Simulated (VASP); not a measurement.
# LiCd (Fd-3m) in VASP: further runs

Runs on LiCd. Level: PBEsol. Tasks: single point.

Everything below comes from runs of VASP 6.6.1. Logs are shortened: lines on timing, memory, paths and dates and some standing lists are left out, and cuts for length are marked.

## (1) The cell of the first run

It takes space group Fd-3m (No. 227, cubic). The conventional cell has a = 6.529 Å, b = 6.529 Å, c = 6.529 Å, α = 90.00°, β = 90.00°, γ = 90.00°. Li (site symmetry -43m) has 4 Li at 2.83 Å and 10 Cd at 2.83 to 3.26 Å within 3.7 Å. Cd (site symmetry -43m) has 10 Li at 2.83 to 3.26 Å and 4 Cd at 2.83 Å within 3.7 Å.

## (2) Single point, PBEsol

Contents of INCAR:

```
ALGO = Normal ; EDIFF = 1E-6
ENCUT = 520 ; GGA = PS
ISIF = 2 ; ISMEAR = -1
LASPH = T ; LCHARG = F
LREAL = F ; LWAVE = F
NBANDS = 23 ; NELM = 80
PREC = Accurate ; SIGMA = 0.1
```

Contents of KPOINTS:

```
k-points
0
Gamma
  6 6 6
```

Contents of POSCAR:

```
LiCd
1.0
    0.0000000000      3.2643923404      3.2643923404
    3.2643923404      0.0000000000      3.2643923404
    3.2643923404      3.2643923404      0.0000000000
Li Cd
2 2
Direct
    0.2500000000      0.2500000000      0.2500000000
    0.0000000000      0.0000000000      0.0000000000
    0.7500000000      0.7500000000      0.7500000000
    0.5000000000      0.5000000000      0.5000000000
```

Potentials or basis: VASP PAW PBE potentials, release 64 (Li_sv, Cd).

Run with:

```console
cat potpaw_PBE.64/Li_sv/POTCAR potpaw_PBE.64/Cd/POTCAR > POTCAR
mpirun -np 1 vasp_std > vasp.out
```

OUTCAR:

```text
EDIFF = 1E-6
   ENCUT = 520
   GGA = PS
   ISIF = 2
   ISMEAR = -1
   LASPH = T
   LREAL = F
   NELM = 80
   PREC = Accurate

 ion  position               nearest neighbor table
   1  0.250  0.250  0.250-   4 2.83   4 2.83   4 2.83   4 2.83
   2  0.000  0.000  0.000-   3 2.83   3 2.83   3 2.83   3 2.83
   3  0.750  0.750  0.750-   4 2.83   4 2.83   4 2.83   2 2.83   2 2.83   2 2.83   4 2.83   2 2.83

   4  0.500  0.500  0.500-   1 2.83   1 2.83   1 2.83   3 2.83   3 2.83   3 2.83   3 2.83   1 2.83

  LATTYP: Found a face centered cubic cell.
 ALAT       =     6.5287846808

  Lattice vectors:

 A1 = (   0.0000000000,   3.2643923404,   3.2643923404)
 A2 = (   3.2643923404,   0.0000000000,   3.2643923404)
 A3 = (   3.2643923404,   3.2643923404,   0.0000000000)

Analysis of symmetry for initial positions (statically):
=====================================================================
 Subroutine PRICEL returns:
 Original cell was already a primitive cell.

 Routine SETGRP: Setting up the symmetry group for a
 face centered cubic supercell.

 Subroutine GETGRP returns: Found 48 space group operations
 (whereof 24 operations were pure point group operations)
 out of a pool of 48 trial point group operations.

The static configuration has the point symmetry T_d .
 The point group associated with its full space group is O_h .

Analysis of symmetry for dynamics (positions and initial velocities):
=====================================================================
 Subroutine PRICEL returns:
 Original cell was already a primitive cell.

 Routine SETGRP: Setting up the symmetry group for a
 face centered cubic supercell.

 Subroutine GETGRP returns: Found 48 space group operations
 (whereof 24 operations were pure point group operations)
 out of a pool of 48 trial point group operations.

The dynamic configuration has the point symmetry T_d .
 The point group associated with its full space group is O_h .

 Subroutine INISYM returns: Found 48 space group operations
 (whereof 24 operations are pure point group operations),
 and found     1 'primitive' translations

----------------------------------------------------------------------------------------

                                     Primitive cell

  volume of cell :      69.5724

  direct lattice vectors                    reciprocal lattice vectors
     0.000000000  3.264392340  3.264392340    -0.153167863  0.153167863  0.153167863
     3.264392340  0.000000000  3.264392340     0.153167863 -0.153167863  0.153167863
     3.264392340  3.264392340  0.000000000     0.153167863  0.153167863 -0.153167863

  length of vectors
     4.616547921  4.616547921  4.616547921     0.265294521  0.265294521  0.265294521

  position of ions in fractional coordinates (direct lattice)
     0.250000000  0.250000000  0.250000000
     0.000000000  0.000000000  0.000000000
     0.750000000  0.750000000  0.750000000
     0.500000000  0.500000000  0.500000000

  ion indices of the primitive-cell ions
   primitive index   ion index
                 1           1
                 2           2
                 3           3
                 4           4

----------------------------------------------------------------------------------------

 KPOINTS: k-points

Automatic generation of k-mesh.
 Grid dimensions read from file:
 generate k-points for:    6    6    6

 Generating k-lattice:

  Cartesian coordinates                     Fractional coordinates (reciprocal lattice)
    -0.025527977  0.025527977  0.025527977     0.166666667  0.000000000  0.000000000
     0.025527977 -0.025527977  0.025527977     0.000000000  0.166666667  0.000000000
     0.025527977  0.025527977 -0.025527977     0.000000000  0.000000000  0.166666667

  Length of vectors
     0.044215754  0.044215754  0.044215754

  Shift w.r.t. Gamma in fractional coordinates (k-lattice)
     0.000000000  0.000000000  0.000000000

 Subroutine IBZKPT returns following result:
 ===========================================

 Found     16 irreducible k-points:

 Following reciprocal coordinates:
            Coordinates               Weight
  0.000000  0.000000  0.000000      1.000000
  0.166667  0.000000  0.000000      8.000000
  0.333333  0.000000  0.000000      8.000000
  0.500000  0.000000  0.000000      4.000000
  0.166667  0.166667  0.000000      6.000000
  0.333333  0.166667  0.000000     24.000000
[... 8 lines left out ...]
 -0.333333  0.333333  0.166667     24.000000
 -0.333333  0.500000  0.166667     12.000000
   k-points           NKPTS =     16   k-points in BZ     NKDIM =     16   number of bands    NBANDS=     23
   number of dos      NEDOS =    301   number of ions     NIONS =      4
   total plane-waves  NPLWV =  46656
   dimension x,y,z NGX =    36 NGY =   36 NGZ =   36
   dimension x,y,z NGXF=    72 NGYF=   72 NGZF=   72
   ions per type =               2   2
   NGX,Y,Z   is equivalent  to a cutoff of  12.96, 12.96, 12.96 a.u.
   NGXF,Y,Z  is equivalent  to a cutoff of  25.93, 25.93, 25.93 a.u.
 SYSTEM =  unknown system
   PREC   = accura    normal or accurate (medium, high low for compatibility)
   ISTART =      0    job   : 0-new  1-cont  2-samecut
   ICHARG =      2    charge: 1-file 2-atom 10-const
   ISPIN  =      1    spin polarized calculation?
   LNONCOLLINEAR =      F non collinear calculations
   LSORBIT =      F    spin-orbit coupling
   LASPH  =      T    aspherical Exc in radial PAW
   ENCUT  =  520.0 eV  38.22 Ry    6.18 a.u.   8.58  8.58  8.58*2*pi/ulx,y,z
   NELM   =     80;   NELMIN=  2; NELMDL= -5     # of ELM steps
   EDIFF  = 0.1E-05   stopping-criterion for ELM
   LREAL  =      F    real-space projection
   EDIFFG = 0.1E-04   stopping-criterion for IOM
   NSW    =      0    number of steps for IOM
   IBRION =     -1    ionic relax: 0-MD 1-quasi-New 2-CG
   NFREE  =      0    steps in history (QN), initial steepest desc. (CG)
   ISIF   =      2    stress and relaxation
   ISYM   =      2    0-nonsym 1-usesym 2-fastsym
   POTIM  = 0.5000    time-step for ionic-motion
   TEBEG  =    0.0;   TEEND  =   0.0 temperature during run
   PSTRESS=    0.0 pullay stress
   NELECT =      30.0000    total number of electrons
   NUPDOWN=      -1.0000    fix difference up-down
   EMIN   =  10.00;   EMAX   =-10.00  energy-range for DOS
   EFERMI =   0.00;   METHOD = LEGACY
   ISMEAR =    -1;   SIGMA  =   0.10  broadening in eV -4-tet -1-fermi 0-gaus
   EFERMI_NEDOS =   21; number of points for ismear=-14 and -15
   IALGO  =     38    algorithm
   IMIX   =      4    mixing-type and parameters
     AMIX     =   0.40;   BMIX     =  1.00
     AMIX_MAG =   1.60;   BMIX_MAG =  1.00
  volume/ion in A,a.u.               =      17.39       117.37
  Fermi-wavevector in a.u.,A,eV,Ry     =   1.236810  2.337232 20.812810  1.529698
  Thomas-Fermi vector in A             =   2.371403
   LORBIT       =      0    0 simple, 1 ext, 2 COOP (PROOUT), +10 PAW based schemes
   GGA     = PS    functional components
   LHFCALC =     F    Hartree Fock is set to
   AEXX    =    0.0000 exact exchange contribution
   IVDW    =     0    specifies the selected vdW correction
   LEPSILON=     F    determine dielectric tensor
   LRPA    =     F    only Hartree local field effects (RPA)
 non-spin polarized calculation
  energy-cutoff  :      520.00
  volume of cell :       69.57
 maximum number of plane-waves:      1895
 NGX is ok and might be reduce to    36
   NGX = 17   NGY = 17   NGZ = 17

 number of electron      29.9999999 magnetization

 Free energy of the ion-electron system (eV)
  ---------------------------------------------------
  ext. energy  EPLUGINS =         0.00000000
  ---------------------------------------------------
  free energy    TOTEN  =        -7.39840669 eV

  energy without entropy =       -7.34582570  energy(sigma->0) =       -7.37211620

 E-fermi :   2.2908     XC(G=0): -10.0116

 val. band max:        2.2897253419   @ k =   0.5000   0.1667   0.0000
 cond. band min:       2.3000293555   @ k =  -0.1667   0.1667   0.0000
 fundamental gap:      0.0103040137
 Fermi energy:         2.2907632737

 k-point     1 :       0.0000    0.0000    0.0000
  band No.  band energies     occupation
      1     -43.2813      2.00000
      2     -43.2501      2.00000
      3      -6.8280      2.00000
      4      -6.8280      2.00000
      5      -6.8280      2.00000
      6      -6.7882      2.00000
[... 15 lines left out ...]
     22       7.7003      0.00000
     23       7.7003      0.00000

 k-point     2 :       0.1667    0.0000    0.0000
  band No.  band energies     occupation
      1     -43.2797      2.00000
      2     -43.2516      2.00000
      3      -6.8939      2.00000
      4      -6.8939      2.00000
      5      -6.8161      2.00000
      6      -6.6949      2.00000
[... 15 lines left out ...]
     22       7.7568      0.00000
     23       9.3984      0.00000

 k-point     3 :       0.3333    0.0000    0.0000
  band No.  band energies     occupation
      1     -43.2760      2.00000
      2     -43.2553      2.00000
      3      -6.9039      2.00000
      4      -6.9039      2.00000
      5      -6.8020      2.00000
      6      -6.6594      2.00000
[... 15 lines left out ...]
     22       9.4843      0.00000
     23      11.0556      0.00000

 k-point     4 :       0.5000    0.0000    0.0000
  band No.  band energies     occupation
      1     -43.2734      2.00000
      2     -43.2578      2.00000
      3      -6.8830      2.00000
      4      -6.8830      2.00000
      5      -6.7997      2.00000
      6      -6.6833      2.00000
[... 15 lines left out ...]
     22      11.6895      0.00000
     23      12.4594      0.00000

 k-point     5 :       0.1667    0.1667    0.0000
  band No.  band energies     occupation
      1     -43.2791      2.00000
      2     -43.2521      2.00000
      3      -6.9409      2.00000
      4      -6.8421      2.00000
      5      -6.8421      2.00000
      6      -6.7198      2.00000
[... 15 lines left out ...]
     22       8.7912      0.00000
     23       9.2106      0.00000

 k-point     6 :       0.3333    0.1667    0.0000
  band No.  band energies     occupation
      1     -43.2760      2.00000
      2     -43.2553      2.00000
      3      -6.9688      2.00000
      4      -6.8648      2.00000
      5      -6.8285      2.00000
      6      -6.6487      2.00000
[... 15 lines left out ...]
     22      10.5736      0.00000
     23      11.2129      0.00000

 k-point     7 :       0.5000    0.1667    0.0000
  band No.  band energies     occupation
      1     -43.2723      2.00000
      2     -43.2588      2.00000
      3      -6.9701      2.00000
      4      -6.8958      2.00000
      5      -6.7814      2.00000
      6      -6.5984      2.00000
[... 145 lines left out ...]
     22      10.5471      0.00000
     23      11.6447      0.00000

 k-point    13 :       0.5000    0.5000    0.0000
  band No.  band energies     occupation
      1     -43.2655      2.00000
      2     -43.2655      2.00000
      3      -6.8905      2.00000
      4      -6.8905      2.00000
      5      -6.8125      2.00000
      6      -6.8125      2.00000
[... 15 lines left out ...]
     22      11.9774      0.00000
     23      13.7587      0.00000

 k-point    14 :       0.5000    0.3333    0.1667
  band No.  band energies     occupation
      1     -43.2723      2.00000
      2     -43.2588      2.00000
      3      -6.9770      2.00000
      4      -6.9423      2.00000
      5      -6.7455      2.00000
      6      -6.5787      2.00000
[... 15 lines left out ...]
     22      10.5483      0.00000
     23      12.3074      0.00000

 k-point    15 :      -0.3333    0.3333    0.1667
  band No.  band energies     occupation
      1     -43.2694      2.00000
      2     -43.2616      2.00000
      3      -6.9931      2.00000
      4      -6.9629      2.00000
      5      -6.6995      2.00000
      6      -6.5256      2.00000
[... 15 lines left out ...]
     22      10.7141      0.00000
     23      12.8884      0.00000

 k-point    16 :      -0.3333    0.5000    0.1667
  band No.  band energies     occupation
      1     -43.2655      2.00000
      2     -43.2655      2.00000
      3      -6.9771      2.00000
      4      -6.9771      2.00000
      5      -6.6531      2.00000
      6      -6.6531      2.00000
[... 15 lines left out ...]
     22      12.2164      0.00000
     23      13.3109      0.00000

------------------------ aborting loop because EDIFF is reached ----------------------------------------

  FORCE on cell =-STRESS in cart. coord.  units (eV):
  Direction    XX          YY          ZZ          XY          YZ          ZX
  --------------------------------------------------------------------------------------
  -------------------------------------------------------------------------------------
  Total        0.7831397      0.7831397      0.7831397     -0.0000000     -0.0000000     -0.0000000
  in kB       18.0348599     18.0348599     18.0348599     -0.0000000     -0.0000000     -0.0000000
  external PRESSURE =      18.0348599 kB  Pullay stress =       0.0000000 kB

 VOLUME and BASIS-vectors are now :
 -----------------------------------------------------------------------------
  energy-cutoff  :      520.00
  volume of cell :       69.57
      direct lattice vectors                 reciprocal lattice vectors
     0.000000000  3.264392340  3.264392340    -0.153167863  0.153167863  0.153167863
     3.264392340  0.000000000  3.264392340     0.153167863 -0.153167863  0.153167863
     3.264392340  3.264392340  0.000000000     0.153167863  0.153167863 -0.153167863

 POSITION                                       TOTAL-FORCE (eV/Angst)
 -----------------------------------------------------------------------------------
      1.63220      1.63220      1.63220         0.000000      0.000000      0.000000
      0.00000      0.00000      0.00000        -0.000000     -0.000000     -0.000000
      4.89659      4.89659      4.89659        -0.000000     -0.000000     -0.000000
      3.26439      3.26439      3.26439         0.000000      0.000000      0.000000
 -----------------------------------------------------------------------------------
    total drift:                                0.000000      0.000000      0.000000

  FREE ENERGIE OF THE ION-ELECTRON SYSTEM (eV)
  ---------------------------------------------------
  free  energy   TOTEN  =        -7.3984066916 eV

  energy  without entropy=       -7.3458257024  energy(sigma->0) =       -7.37211620
```

Wall time 22 s (1 thread of Intel Xeon Platinum 8488C (Sapphire Rapids), shared host); peak memory 0.2 GiB.

Results:

- Free energy: -7.3984 eV
- Band gap on the k mesh: zero (bands 15 and 16 overlap by 4.88 eV)

Levels at points of the mesh, in eV from the Fermi level:
```tsv
k point	band 11	band 12	band 13	band 14	band 15	band 16	band 17	band 18	band 19	band 20
(0.00, 0.00, 0.00)	-8.10	-8.10	-7.39	3.49	3.49	3.49	3.53	3.53	3.53	5.13
(0.50, 0.00, 0.00)	-8.12	-8.12	-5.24	-3.68	1.72	1.72	3.06	3.06	3.68	5.89
(0.50, 0.50, 0.00)	-8.06	-8.06	-3.88	-3.88	-0.99	-0.99	2.66	2.66	9.64	9.64
```

Caveat: the cutoff is under 1.25 times the usual one of these potentials, so pressure, stress and relaxed cells hold a basis-set (Pulay) error; the PAW data sets were made with another functional, which shifts forces and pressure a little.

## (3) Single point, PBEsol

This run uses another cell than the first one, of 17.76 Å³/atom.

Contents of INCAR:

```
SYSTEM = LiCd
ALGO = Normal
EDIFF = 1E-7
ENCUT = 520
GGA = PS
ISIF = 2
ISMEAR = -1
LASPH = .True.
LCHARG = .True.
LELF = .True.
LREAL = .False.
LVHAR = .True.
LWAVE = .False.
NBANDS = 23
NELM = 80
PREC = Accurate
SIGMA = 0.1
```

Contents of KPOINTS:

```
k-points
0
Gamma
  6 6 6
  0 0 0
```

Contents of POSCAR:

```
LiCd
1.0
    0.0000000000      3.2873817763      3.2873817763
    3.2873817763      0.0000000000      3.2873817763
    3.2873817763      3.2873817763      0.0000000000
Li Cd
2 2
Direct
    0.2500000000      0.2500000000      0.2500000000
    0.0000000000      0.0000000000      0.0000000000
    0.7500000000      0.7500000000      0.7500000000
    0.5000000000      0.5000000000      0.5000000000
```

Potentials or basis: VASP PAW PBE potentials, release 64 (Li_sv, Cd).

Run with:

```console
cat potpaw_PBE.64/Li_sv/POTCAR potpaw_PBE.64/Cd/POTCAR > POTCAR
mpirun -np 1 vasp_std > vasp.out
```

Wall time 22 s (1 thread of Intel Xeon Platinum 8488C (Sapphire Rapids), shared host); peak memory 0.19 GiB.

It converged, with:

| Quantity | Value |
| --- | --- |
| Free energy | -7.4110 eV |
| Band gap on the k mesh | zero (bands 15 and 16 overlap by 4.80 eV) |

Levels at points of the mesh, in eV from the Fermi level:
| k point | band 11 | band 12 | band 13 | band 14 | band 15 | band 16 | band 17 | band 18 | band 19 | band 20 |
| --- | --- | --- | --- | --- | --- | --- | --- | --- | --- | --- |
| (0.00, 0.00, 0.00) | -8.09 | -8.09 | -7.29 | 3.43 | 3.43 | 3.43 | 3.48 | 3.48 | 3.48 | 4.94 |
| (0.50, 0.00, 0.00) | -8.11 | -8.11 | -5.20 | -3.63 | 1.71 | 1.71 | 3.02 | 3.02 | 3.55 | 5.79 |
| (0.50, 0.50, 0.00) | -8.05 | -8.05 | -3.84 | -3.84 | -0.95 | -0.95 | 2.58 | 2.58 | 9.51 | 9.51 |

Caveat: the cutoff is under 1.25 times the usual one of these potentials, so pressure, stress and relaxed cells hold a basis-set (Pulay) error; the PAW data sets were made with another functional, which shifts forces and pressure a little.
